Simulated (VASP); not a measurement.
Wanted: the native input for a VASP 6.6.1 run.

```yaml
Task: single point
Functional: PBEsol
Potentials_or_basis: VASP PAW PBE potentials, release 64 (Li_sv, Mg)
Cutoff: 520 eV
k_mesh: 8 × 8 × 2
Occupations: fermi-dirac, width 0.1 eV
Spin: no spin polarisation
Dipole_correction: no
Further_INCAR_settings: ALGO = Normal; EDIFF = 1e-06; NBANDS = 18
```

The structure of Li5Mg lies in POSCAR:

```
Li5Mg
1.0
    3.0621861000      0.0000000000      0.0000000000
   -1.5310930500      2.6519309500      0.0000000000
    0.0000000000      0.0000000000     15.3228304100
Li Mg
5 1
Direct
    0.6666666693      0.3333333321      0.1697627501
    0.0000000000      0.0000000000      0.3333671700
    0.6666666693      0.3333333321      0.4999999997
    0.0000000000      0.0000000000      0.6666328300
    0.6666666693      0.3333333321      0.8302372499
    0.0000000000      0.0000000000      0.0000000000
```

The cell comes from a database or a generator and needn't be the stable form of this composition.

The input as run:

INCAR

```
PREC = Accurate
ENCUT = 520
EDIFF = 1E-6
ISMEAR = -1
SIGMA = 0.1
LREAL = False
LASPH = True
NELM = 100
ALGO = Normal
ISIF = 2
LWAVE = False
LCHARG = False
GGA = PS
NBANDS = 18
```

KPOINTS

```
regular mesh
0
Gamma
  8 8 2
```

Potentials or basis: VASP PAW PBE potentials, release 64 (Li_sv, Mg).

Command:

```console
$ cat potpaw_PBE.64/Li_sv/POTCAR potpaw_PBE.64/Mg/POTCAR > POTCAR
$ mpirun -np 1 vasp_std > vasp.out
```

Results of the run:

```yaml
Largest_force: 0.033 eV/Å
Band_gap_on_the_k_mesh: none (metal or under the smearing width)
```

Caveat: the PAW data sets were made with another functional, which shifts forces and pressure a little.

Run time: 36 s on 1 thread of Intel(R) Xeon(R) Platinum 8488C (Sapphire Rapids), on a shared host, peak memory 0.25 GiB.
